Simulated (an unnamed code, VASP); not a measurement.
# Cross-check of SrO between VASP and the unnamed code

One calculation is typed for both programs; each brings its own data sets and cutoff. How far apart do they land? The cell is a member of a volume series, scaled by 1.02 from a relaxed one, so a pressure remains.

Main program and level: unnamed code; plane waves, with VASP 6.6.1 beside it; single point at PBEsol.

## 1. Starting point

It takes space group Fm-3m (No. 225, cubic). Conventional cell: a = 5.168 Å, b = 5.168 Å, c = 5.168 Å, α = 90.00°, β = 90.00°, γ = 90.00°. Sr has 6 O at 2.58 Å nearest. Nearest to O lie 6 Sr at 2.58 Å. Farther neighbours and most contacts between anions are not listed.

As a file:

```cif
data_structure
_symmetry_space_group_name_H-M 'Fm-3m'
_symmetry_Int_Tables_number 225
_cell_length_a 5.1679
_cell_length_b 5.1679
_cell_length_c 5.1679
_cell_angle_alpha 90.000
_cell_angle_beta 90.000
_cell_angle_gamma 90.000
_cell_volume 138.02
loop_
_atom_site_label
_atom_site_type_symbol
_atom_site_symmetry_multiplicity
_atom_site_Wyckoff_symbol
_atom_site_fract_x
_atom_site_fract_y
_atom_site_fract_z
_atom_site_occupancy
Sr1 Sr 4 b 0.50000 0.00000 0.00000 1
O1 O 4 a 0.00000 0.00000 0.00000 1
```

## 2. VASP: single point, PBEsol

A single point gives forces, pressure and levels at one fixed geometry, so differences don't come from the geometry; what else differs is listed under the comparison.

Lines of VASP's logs that name or quote its potential files are left out.

The input asks for a relaxation, which ended at its first step since no free force or stress exceeded the threshold; so it serves as a single point.

The input, INCAR:

```
SYSTEM = SrO
PREC = Accurate
ENCUT = 520
EDIFF = 1E-08
NELM = 100
ISMEAR = 0
SIGMA = 0.05
LREAL = .FALSE.
ALGO = Normal
GGA = PS
NBANDS = 14
LORBIT = 11
LWAVE = .FALSE.
LCHARG = .FALSE.
KPAR = 12
IBRION = 2
NSW = 30
ISIF = 4
EDIFFG = -0.002
```

The input, POSCAR:

```
SrO
1.0
    0.0000000000      2.5839429527      2.5839429527
    2.5839429527      0.0000000000      2.5839429527
    2.5839429527      2.5839429527      0.0000000000
Sr O
1 1
Direct
    0.5000000000      0.5000000000      0.5000000000
    0.0000000000      0.0000000000      0.0000000000
```

The input, KPOINTS:

```
Automatic mesh
0
Gamma
11 11 11
0 0 0
```

PAW data sets: Sr_sv and O (PBE family, release 64).

Run with:

```console
$ mpirun -np 12 vasp_std
```

Numbers of over 12 decimals in the logs are rounded to 6 here.

Log:

```text
[banner, memory and clock lines left out]
running   12 mpi-ranks, on    1 nodes
 distrk:  each k-point on    1 cores,   12 groups
 distr:  one band on    1 cores,    1 groups

 POSCAR found type information on POSCAR SrO
 POSCAR found :  2 types and       2 ions
|                                                                             |
|           W    W    AA    RRRRR   N    N  II  N    N   GGGG   !!!           |
|           W    W   A  A   R    R  NN   N  II  NN   N  G    G  !!!           |
|           W    W  A    A  R    R  N N  N  II  N N  N  G       !!!           |
|           W WW W  AAAAAA  RRRRR   N  N N  II  N  N N  G  GGG   !            |
|           WW  WW  A    A  R   R   N   NN  II  N   NN  G    G                |
|           W    W  A    A  R    R  N    N  II  N    N   GGGG   !!!           |
|                                                                             |
|     For optimal performance we recommend to set                             |
|       NCORE = 2 up to number-of-cores-per-socket                            |
|     NCORE specifies how many cores store one orbital (NPAR=cpu/NCORE).      |
|     This setting can greatly improve the performance of VASP for DFT.       |
|     The default, NCORE=1 might be grossly inefficient on modern             |
|     multi-core architectures or massively parallel machines. Do your        |
|     Unfortunately you need to use the default for GW and RPA                |
|     calculations (for HF NCORE is supported but not extensively tested      |
|     yet).                                                                   |
|                                                                             |

|                                                                             |
|               ----> ADVICE to this user running VASP <----                  |
|                                                                             |
|     You enforced a specific xc type in the INCAR file but a different       |
|     [... a line on the potential file left out ...]
|     I HOPE YOU KNOW WHAT YOU ARE DOING!                                     |
|                                                                             |

 LDA part: xc-table for (Slater+PW92), standard interpolation
 POSCAR, INCAR and KPOINTS ok, starting setup
 FFT: planning ... GRIDC
 FFT: planning ... GRID_SOFT
 FFT: planning ... GRID
 WAVECAR not read
 entering main loop
       N       E                     dE             d eps       ncg     rms          rms(c)
DAV:   1     0.630276355292E+02    0.63028E+02   -0.78239E+03  1568   0.107E+03
DAV:   2    -0.112377478425E+02   -0.74265E+02   -0.67897E+02  2246   0.223E+02
DAV:   3    -0.145405531255E+02   -0.33028E+01   -0.32842E+01  2200   0.410E+01
DAV:   4    -0.146077237020E+02   -0.67171E-01   -0.67160E-01  1946   0.399E+00
DAV:   5    -0.146083932886E+02   -0.66959E-03   -0.66958E-03  2048   0.341E-01    0.166E+01
DAV:   6    -0.128059320544E+02    0.18025E+01   -0.62973E+00  1610   0.195E+01    0.195E+01
DAV:   7    -0.126619565509E+02    0.14398E+00   -0.36979E-01  1848   0.521E+00    0.114E+01
DAV:   8    -0.126351019909E+02    0.26855E-01   -0.13031E-01  1916   0.367E+00    0.503E-01
DAV:   9    -0.126361947018E+02   -0.10927E-02   -0.65449E-03  2226   0.519E-01    0.236E-01
DAV:  10    -0.126362786393E+02   -0.83937E-04   -0.31658E-04  1694   0.197E-01    0.114E-01
DAV:  11    -0.126363749712E+02   -0.96332E-04   -0.99633E-05  1742   0.800E-02    0.292E-02
DAV:  12    -0.126363835933E+02   -0.86221E-05   -0.11098E-05  1702   0.275E-02    0.188E-02
DAV:  13    -0.126363835844E+02    0.88771E-08   -0.17911E-06  1760   0.116E-02    0.272E-03
DAV:  14    -0.126363833119E+02    0.27254E-06   -0.10760E-07  1910   0.289E-03    0.112E-03
DAV:  15    -0.126363833292E+02   -0.17268E-07   -0.41813E-09  1194   0.537E-04    0.357E-04
DAV:  16    -0.126363833178E+02    0.11411E-07   -0.11503E-09   862   0.340E-04    0.874E-05
DAV:  17    -0.126363833213E+02   -0.35213E-08   -0.41405E-10   814   0.141E-04
   1 F= -.12636383E+02 E0= -.12636383E+02  d E =-.126364E+02
 curvature:   0.00 expect dE= 0.000E+00 dE for cont linesearch  0.000E+00
 trial: gam= 0.00000 g(F)=  0.144E-60 g(S)=  0.871E-33 ort = 0.000E+00 (trialstep = 0.100E+01)
 search vector abs. value=  0.100E-09
 reached required accuracy - stopping structural energy minimisation
```

Hardware: 12 MPI ranks of AMD EPYC 9R45 (Zen 5), shared host.

Parts of OUTCAR (step 2):

```text
ion  position               nearest neighbor table
   1  0.500  0.500  0.500-   2 2.58   2 2.58   2 2.58   2 2.58   2 2.58   2 2.58
   2  0.000  0.000  0.000-   1 2.58   1 2.58   1 2.58   1 2.58   1 2.58   1 2.58

  LATTYP: Found a face centered cubic cell.
 ALAT       =     5.1678859054

 Subroutine GETGRP returns: Found 48 space group operations
 (whereof 48 operations were pure point group operations)

The static configuration has the point symmetry O_h .

 Found     56 irreducible k-points:

   k-points           NKPTS =     56   k-points in BZ     NKDIM =     56   number of bands    NBANDS=     14

   dimension x,y,z NGX =    28 NGY =   28 NGZ =   28
   dimension x,y,z NGXF=    56 NGYF=   56 NGZF=   56

   ENCUT  =  520.0 eV  38.22 Ry    6.18 a.u.   6.79  6.79  6.79*2*pi/ulx,y,z

   NELECT =      16.0000    total number of electrons

 k-points in reciprocal lattice and weights: Automatic mesh
   0.00000000  0.00000000  0.00000000       0.001
   0.09090909  0.00000000  0.00000000       0.006
   0.18181818  0.00000000  0.00000000       0.006
   0.27272727  0.00000000  0.00000000       0.006
   0.36363636  0.00000000  0.00000000       0.006
   0.45454545  0.00000000  0.00000000       0.006
   0.09090909  0.09090909  0.00000000       0.005
   0.18181818  0.09090909  0.00000000       0.018
   0.27272727  0.09090909  0.00000000       0.018
[...]
-0.36363636  0.45454545  0.18181818       0.018
  -0.27272727  0.45454545  0.18181818       0.018

 average (electrostatic) potential at core
       1 -36.4189       2 -70.8674

 E-fermi :   1.7661

 k-point     1 :       0.0000    0.0000    0.0000
  band No.  band energies     occupation
    ...
      4     -12.5392      2.00000
      5     -12.5392      2.00000
      6       1.4183      2.00000
      7       1.4183      2.00000
      8       1.4183      2.00000
      9       5.1362      0.00000
     10       7.5483      0.00000
     11       7.5483      0.00000
     12       7.5483      0.00000
     13       9.7098      0.00000
    ...

 k-point     2 :       0.0909    0.0000    0.0000
  band No.  band energies     occupation
    ...
      4     -12.5458      2.00000
      5     -12.3447      2.00000
      6       1.1510      2.00000
      7       1.3109      2.00000
      8       1.3109      2.00000
      9       5.5314      0.00000
     10       7.4471      0.00000
     11       7.7110      0.00000
     12       7.7110      0.00000
     13       9.9276      0.00000
    ...

 k-point     3 :       0.1818    0.0000    0.0000
  band No.  band energies     occupation
    ...
      4     -12.5633      2.00000
      5     -12.0031      2.00000
      6       0.5745      2.00000
      7       1.0423      2.00000
      8       1.0424      2.00000
      9       6.4770      0.00000
     10       7.3176      0.00000
     11       8.1761      0.00000
     12       8.1761      0.00000
     13      10.5162      0.00000
    ...

  Total       -0.3826895     -0.3826895     -0.3826895      0.0000000      0.0000000      0.0000000
  in kB      -17.7696278    -17.7696278    -17.7696278      0.0000000      0.0000000      0.0000000
  external PRESSURE =     -17.7696278 kB  Pullay stress =       0.0000000 kB

  energy-cutoff  :      520.00
  volume of cell :       34.50
      direct lattice vectors                 reciprocal lattice vectors
     0.000000000  2.583942953  2.583942953    -0.193502724  0.193502724  0.193502724
     2.583942953  0.000000000  2.583942953     0.193502724 -0.193502724  0.193502724
     2.583942953  2.583942953  0.000000000     0.193502724  0.193502724 -0.193502724

 POSITION                                       TOTAL-FORCE (eV/Angst)
 -----------------------------------------------------------------------------------
      2.58394      2.58394      2.58394         0.000000     -0.000000      0.000000
      0.00000      0.00000      0.00000        -0.000000      0.000000     -0.000000
 -----------------------------------------------------------------------------------
    total drift:                                0.000000      0.000000      0.000000

  FREE ENERGIE OF THE ION-ELECTRON SYSTEM (eV)
  ---------------------------------------------------
  free  energy   TOTEN  =       -12.6363833213 eV

  energy  without entropy=      -12.6363833213  energy(sigma->0) =      -12.63638332

 reached required accuracy - stopping structural energy minimisation

 total charge
# of ion       s       p       d       tot
------------------------------------------
    1        2.015   5.779   0.254   8.047
    2        1.548   3.395   0.000   4.943
--------------------------------------------------
tot          3.562   9.174   0.254  12.990

[... 3 further parts left out ...]
```

CONTCAR:

```
SrO
   1.00000000000000
     0.0000000000000000    2.5839429527000002    2.5839429527000002
     2.5839429527000002    0.0000000000000000    2.5839429527000002
     2.5839429527000002    2.5839429527000002    0.0000000000000000
  Sr              O
     1     1
Direct
     0.5000000000000000    0.5000000000000000    0.5000000000000000
     0.0000000000000000    0.0000000000000000    0.0000000000000000
```

## 3. The unnamed code: single point, PBEsol

The unnamed code runs on its default PAW (the set named soft_2) files.

The same cell, functional, mesh and smearing now go to the unnamed code, which takes its cutoff from its data sets.

The input, input.yaml:

```yaml
crystal:
  lattice:
    - [0.0, 2.58394295, 2.58394295]
    - [2.58394295, 0.0, 2.58394295]
    - [2.58394295, 2.58394295, 0.0]
  atoms:
    - { symbol: Sr, position: [0.5, 0.5, 0.5] }
    - { symbol: O, position: [0.0, 0.0, 0.0] }
hamiltonian:
  xc: pbesol
  pseudopotentials: { kind: paw }
kpoints:
  mp_grid: { grid: [11, 11, 11] }
scf:
  occupations: { method: gaussian, width: 0.05 }
  n_extra_bands: 4
output:
  forces: true
  stress: true
  eigenvalues: true
```

Run with:

```console
$ dft run input.yaml --threads 2 --pin off --max-ram 4608MiB --backend cpu --events-out ev --progress --plain --runs-dir out
```

Log:

```text
scf.n_extra_bands = 4 over 8 filled bands (N_el = 16.0): the run solves 12 bands
Engine: dft, aarch64-unknown-linux-gnu
Pseudopotentials: kind: paw
Pseudopotential: Sr, paw, valence charge 10, recommended cutoff 420 eV (normal), Sr.paw
Pseudopotential: O, paw, valence charge 6, recommended cutoff 420 eV (normal), O.paw
Functional definition: PBEsol
  exchange = pbesol_x
  correlation = pbesol_c
Crystal: 2 atoms, lattice volume = 34.505 Å³
Basis set: ecut = 420 eV, 645 PW (Γ), exchange–correlation on 50×50×50 points (8 copies of the dense FFT grid, shifted against one another)
Bands: 12, of which v1, the nominal top of the filled ones, is band 8 counted from 1 (7 counted from 0)
Symmetry: 48 space group operations
Space group: Fm-3m (ITA 225), of the structure as read, at distance tolerance 3.3e-5 Å
k-points: 56 of 1331
Non-local potential: Sr, projectors of the file, l = 0: 3, l = 1: 2, l = 2: 2
Non-local potential: O, projectors of the file, l = 0: 2, l = 1: 2, l = 2: 1
PAW form: soft (Blöchl's): semilocal exchange-correlation on the pseudo side does not see the compensation charge
PAW frozen core: Sr, regenerated for the run's functional, and the local potential with it (the file was generated under x = pbe(κ = 0.804, μ = 0.219515), c = pbe(β = 0.066725))
PAW frozen core: O, regenerated for the run's functional, and the local potential with it (the file was generated under x = pbe(κ = 0.804, μ = 0.219515), c = pbe(β = 0.066725))
PAW one-centre angular grid: Sr, 110 points (default); XC on 64 Gauss nodes
PAW one-centre angular grid: O, 110 points (default); XC on 64 Gauss nodes
Initial density: superposition of atomic densities (neutral atoms: chi_scale 0, normalization atom), corrected by the library's trained network
Initial wavefunctions: pseudopotential atomic-orbital guess
Functional: x = pbesol(κ = 0.804, μ = 0.123457), c = pbesol(β = 0.046)
SCF iter   1: F=—  HF=-4056.123869 eV  |F-HF|=—  |Δ(HF+E_count)|=         —  Δρ=1.46e-2  dr2=7.02e-2  ethr=1.77e-3  ⟨swp⟩=8.0  Hψ=5277  notcnv=0
preconditioner: auto → none  [insulator: Δε(μ)=3.011 eV  Ē_g=15.939 eV  σ=0.050 eV  W_gap=1.00  n_scr=8 (ndim 8)  ℏωp=23.7 eV  f_vac=0.000  D(μ)=0.00/eV (n_scr^D=0)  ε∞_Penn≈3.2]
SCF iter   2: F=—  HF=-4056.109143 eV  |F-HF|=—  |Δ(HF+E_count)|=   1.47e-2  Δρ=2.33e-3  dr2=2.36e-3  ethr=4.39e-4  ⟨swp⟩=2.2  Hψ=1357  notcnv=0
SCF iter   3: F=—  HF=-4056.108786 eV  |F-HF|=—  |Δ(HF+E_count)|=   3.56e-4  Δρ=5.47e-4  dr2=7.31e-5  ethr=1.48e-5  ⟨swp⟩=2.0  Hψ=829  notcnv=0
SCF iter   4: F=—  HF=-4056.108793 eV  |F-HF|=—  |Δ(HF+E_count)|=   6.90e-6  Δρ=3.18e-5  dr2=1.84e-7  ethr=4.57e-7  ⟨swp⟩=2.4  Hψ=1006  notcnv=0
iter 5 did not close the SCF: its close was put off for the readings that it lacked (scf_convergence_deferred on its scf_iter line)
SCF iter   5: F=-4056.108793 eV  HF=-4056.108793 eV  |F-HF|=3.72e-9  |Δ(HF+E_count)|=   6.65e-8  Δρ=6.53e-6  dr2=5.34e-9  ethr=1.15e-9  ⟨swp⟩=2.3  Hψ=1123  notcnv=0
SCF iter   6: F=-4056.108793 eV  HF=-4056.108793 eV  |F-HF|=9.00e-11  |Δ(HF+E_count)|=   4.79e-9  Δρ=8.76e-7  dr2=1.27e-10  ethr=3.34e-11  ⟨swp⟩=2.3  Hψ=2356  notcnv=0
SCF 1 converged in 6 iterations: F = -4056.108793 eV  dr2 = 1.27e-10
  greatest PAW one-centre occupation: 0.987 electrons in one spin orbital (limit 2), on the Sr atom at site 0 (counted from 0), in its partial waves of l = 0
SCF converged after 6 iterations
Free energy (F): -4056.108793 eV
Harris-Foulkes:  -4056.108793 eV  (|F-HF|=9.00e-11)
Internal energy: -4056.108793 eV  (E = F + TS)
E sigma→0 (E₀):  -4056.108793 eV
Fermi energy:    9.223531 eV
--- Per-component energies (eV) ---
  E_band       = -62.566903
  E_kinetic    = 421.323539
  E_local      = -870.124828  (includes V_loc(G=0)·N_el)
  E_nonlocal   = 251.725111
  E_hartree    = 234.281672
  E_xc         = -246.239958
  E_vxc        = -257.293111  (∫ρ·V_xc dr)
  E_paw        = -2796.353882  (= ΣΔE_a)
  E_vpaw       = -76.763366  (= ΣTr[D̂ρ^β])
  E_aug_tail   = 0.002400  (compensation charges beyond the density's cutoff)
  E_ewald      = -1050.892483
  E_core_change = 0.169635  (= ΣΔE_core)
  E_smearing   = -0.000000  (= −TS)
  E_closure    = -0.000000  (closes the sum)
  Σ components = -4056.108793   (vs F -4056.108793, Δ=0.00e0)
--- Forces (eV/Å), atoms counted from 1 ---
  atom   1  Sr    -0.00000000     0.00000000    -0.00000000
  atom   2  O     -0.00000000    -0.00000000    -0.00000000
  max |Σ_I F_I| component: 4.14e-30 eV/Å
--- Stress (GPa, compression-positive) ---
       -2.344183       0.000000       0.000000
        0.000000      -2.344183       0.000000
        0.000000       0.000000      -2.344183
  P = ⅓ Tr σ = -2.3442 GPa (-23.442 kbar)
--- Band table (eV; the first three rows and the last of 56) ---
  k-point 0: bands = [... 4 lower, -6.2896, 7.5988, 7.5988, 7.5988, 11.3418, 13.7762, 13.7762, 13.7762]
  k-point 1: bands = [... 4 lower, -6.1022, 7.3341, 7.4938, 7.4938, 11.7359, 13.6673, 13.9368, 13.9368]
  k-point 2: bands = [... 4 lower, -5.7679, 6.7650, 7.2324, 7.2324, 12.6800, 13.5257, 14.3971, 14.3971]
  k-point 55: bands = [... 4 lower, -5.7215, 6.4801, 7.1195, 7.1442, 13.1917, 13.9417, 16.1851, 18.4830]
```

It took 1.6 s on 2 threads of Arm Neoverse N1, shared host; peak memory 0.28 GiB; 2.4 s of CPU time.

The run ends at a pressure of -2.34 GPa.

## 4. Comparison

Known differences besides the PAW data sets themselves: the cutoff is 420 eV in the unnamed code and 520 eV in VASP; the unnamed code makes its cores anew for this functional, VASP keeps those of its PBE data sets; VASP leaves aspherical gradient terms in its spheres out (LASPH is not set), the unnamed code keeps them. Total energies have different zeros and are not compared.

Both answers:

```
              quantity  unnamed  VASP  difference
        pressure (GPa)   -2.34  -1.78       -0.57
gap on the k mesh (eV)   3.250  3.204      +0.046
```

The unnamed code's pressure holds a Pulay correction of 0.39 GPa; VASP's holds none.

## 5. VASP: single point, PBEsol

With cell and atoms fixed, the geometry can't cause a difference; cores, projectors, grids and the points listed under the comparison can. The cell compared in this pair holds 35.18 Å³, against 34.50 Å³ for the pair before.

The input asks for a relaxation, which ended at its first step since no free force or stress exceeded the threshold; so it serves as a single point.

INCAR is that of step 2.

The input, POSCAR:

```
SrO
1.0
    0.0000000000      2.6007222732      2.6007222732
    2.6007222732      0.0000000000      2.6007222732
    2.6007222732      2.6007222732      0.0000000000
Sr O
1 1
Direct
    0.5000000000      0.5000000000      0.5000000000
    0.0000000000      0.0000000000      0.0000000000
```

KPOINTS is that of step 2.

Run with:

```console
$ mpirun -np 12 vasp_std
```

Log:

```text
[banner, memory and clock lines left out]
running   12 mpi-ranks, on    1 nodes
[...]
[... a notice as in an earlier step ...]

 [... a notice as in an earlier step ...]

 LDA part: xc-table for (Slater+PW92), standard interpolation
 POSCAR, INCAR and KPOINTS ok, starting setup
[...]
entering main loop
       N       E                     dE             d eps       ncg     rms          rms(c)
DAV:   1     0.621523737498E+02    0.62152E+02   -0.78846E+03  1568   0.107E+03
DAV:   2    -0.110874219184E+02   -0.73240E+02   -0.67406E+02  2212   0.221E+02
DAV:   3    -0.145236750710E+02   -0.34363E+01   -0.34195E+01  2214   0.414E+01
DAV:   4    -0.145946638982E+02   -0.70989E-01   -0.70949E-01  1958   0.409E+00
[...]
DAV:  15    -0.126259231739E+02   -0.14451E-07   -0.49921E-09  1250   0.584E-04    0.366E-04
DAV:  16    -0.126259231634E+02    0.10494E-07   -0.11701E-09   838   0.355E-04    0.960E-05
DAV:  17    -0.126259231674E+02   -0.39768E-08   -0.36245E-10   808   0.137E-04
   1 F= -.12625923E+02 E0= -.12625923E+02  d E =-.126259E+02
[...]
reached required accuracy - stopping structural energy minimisation
```

Hardware: 12 MPI ranks of AMD EPYC 9R45 (Zen 5), shared host.

Parts of OUTCAR (step 5):

```text
  Total       -0.7392045     -0.7392045     -0.7392045     -0.0000000      0.0000000      0.0000000
  in kB      -33.6638073    -33.6638073    -33.6638073     -0.0000000      0.0000000      0.0000000
  external PRESSURE =     -33.6638073 kB  Pullay stress =       0.0000000 kB

 POSITION                                       TOTAL-FORCE (eV/Angst)
 -----------------------------------------------------------------------------------
      2.60072      2.60072      2.60072        -0.000000      0.000000     -0.000000
      0.00000      0.00000      0.00000         0.000000     -0.000000      0.000000
 -----------------------------------------------------------------------------------
    total drift:                                0.000000      0.000000      0.000000

  FREE ENERGIE OF THE ION-ELECTRON SYSTEM (eV)
  ---------------------------------------------------
  free  energy   TOTEN  =       -12.6259231674 eV

  energy  without entropy=      -12.6259231674  energy(sigma->0) =      -12.62592317

[... 2 parts as in an earlier step ...]

[... 2 further parts left out ...]
[key lines of the parts left out:]
E-fermi :   1.6747
```

[end of part 1 of 2]

[Lines on the potential files, build, host, timing and source positions are cut from VASP's logs without a mark.]

[Logs are printed without paths, hosts, clocks, repeated set-up lines and the standing remarks that a program may print on its own settings, such as how far it seeks lower states.]

[Hosts, paths, dates, database ids (printed as entryN), source tags and the programs' standing remarks are cut or masked in the printed files.]
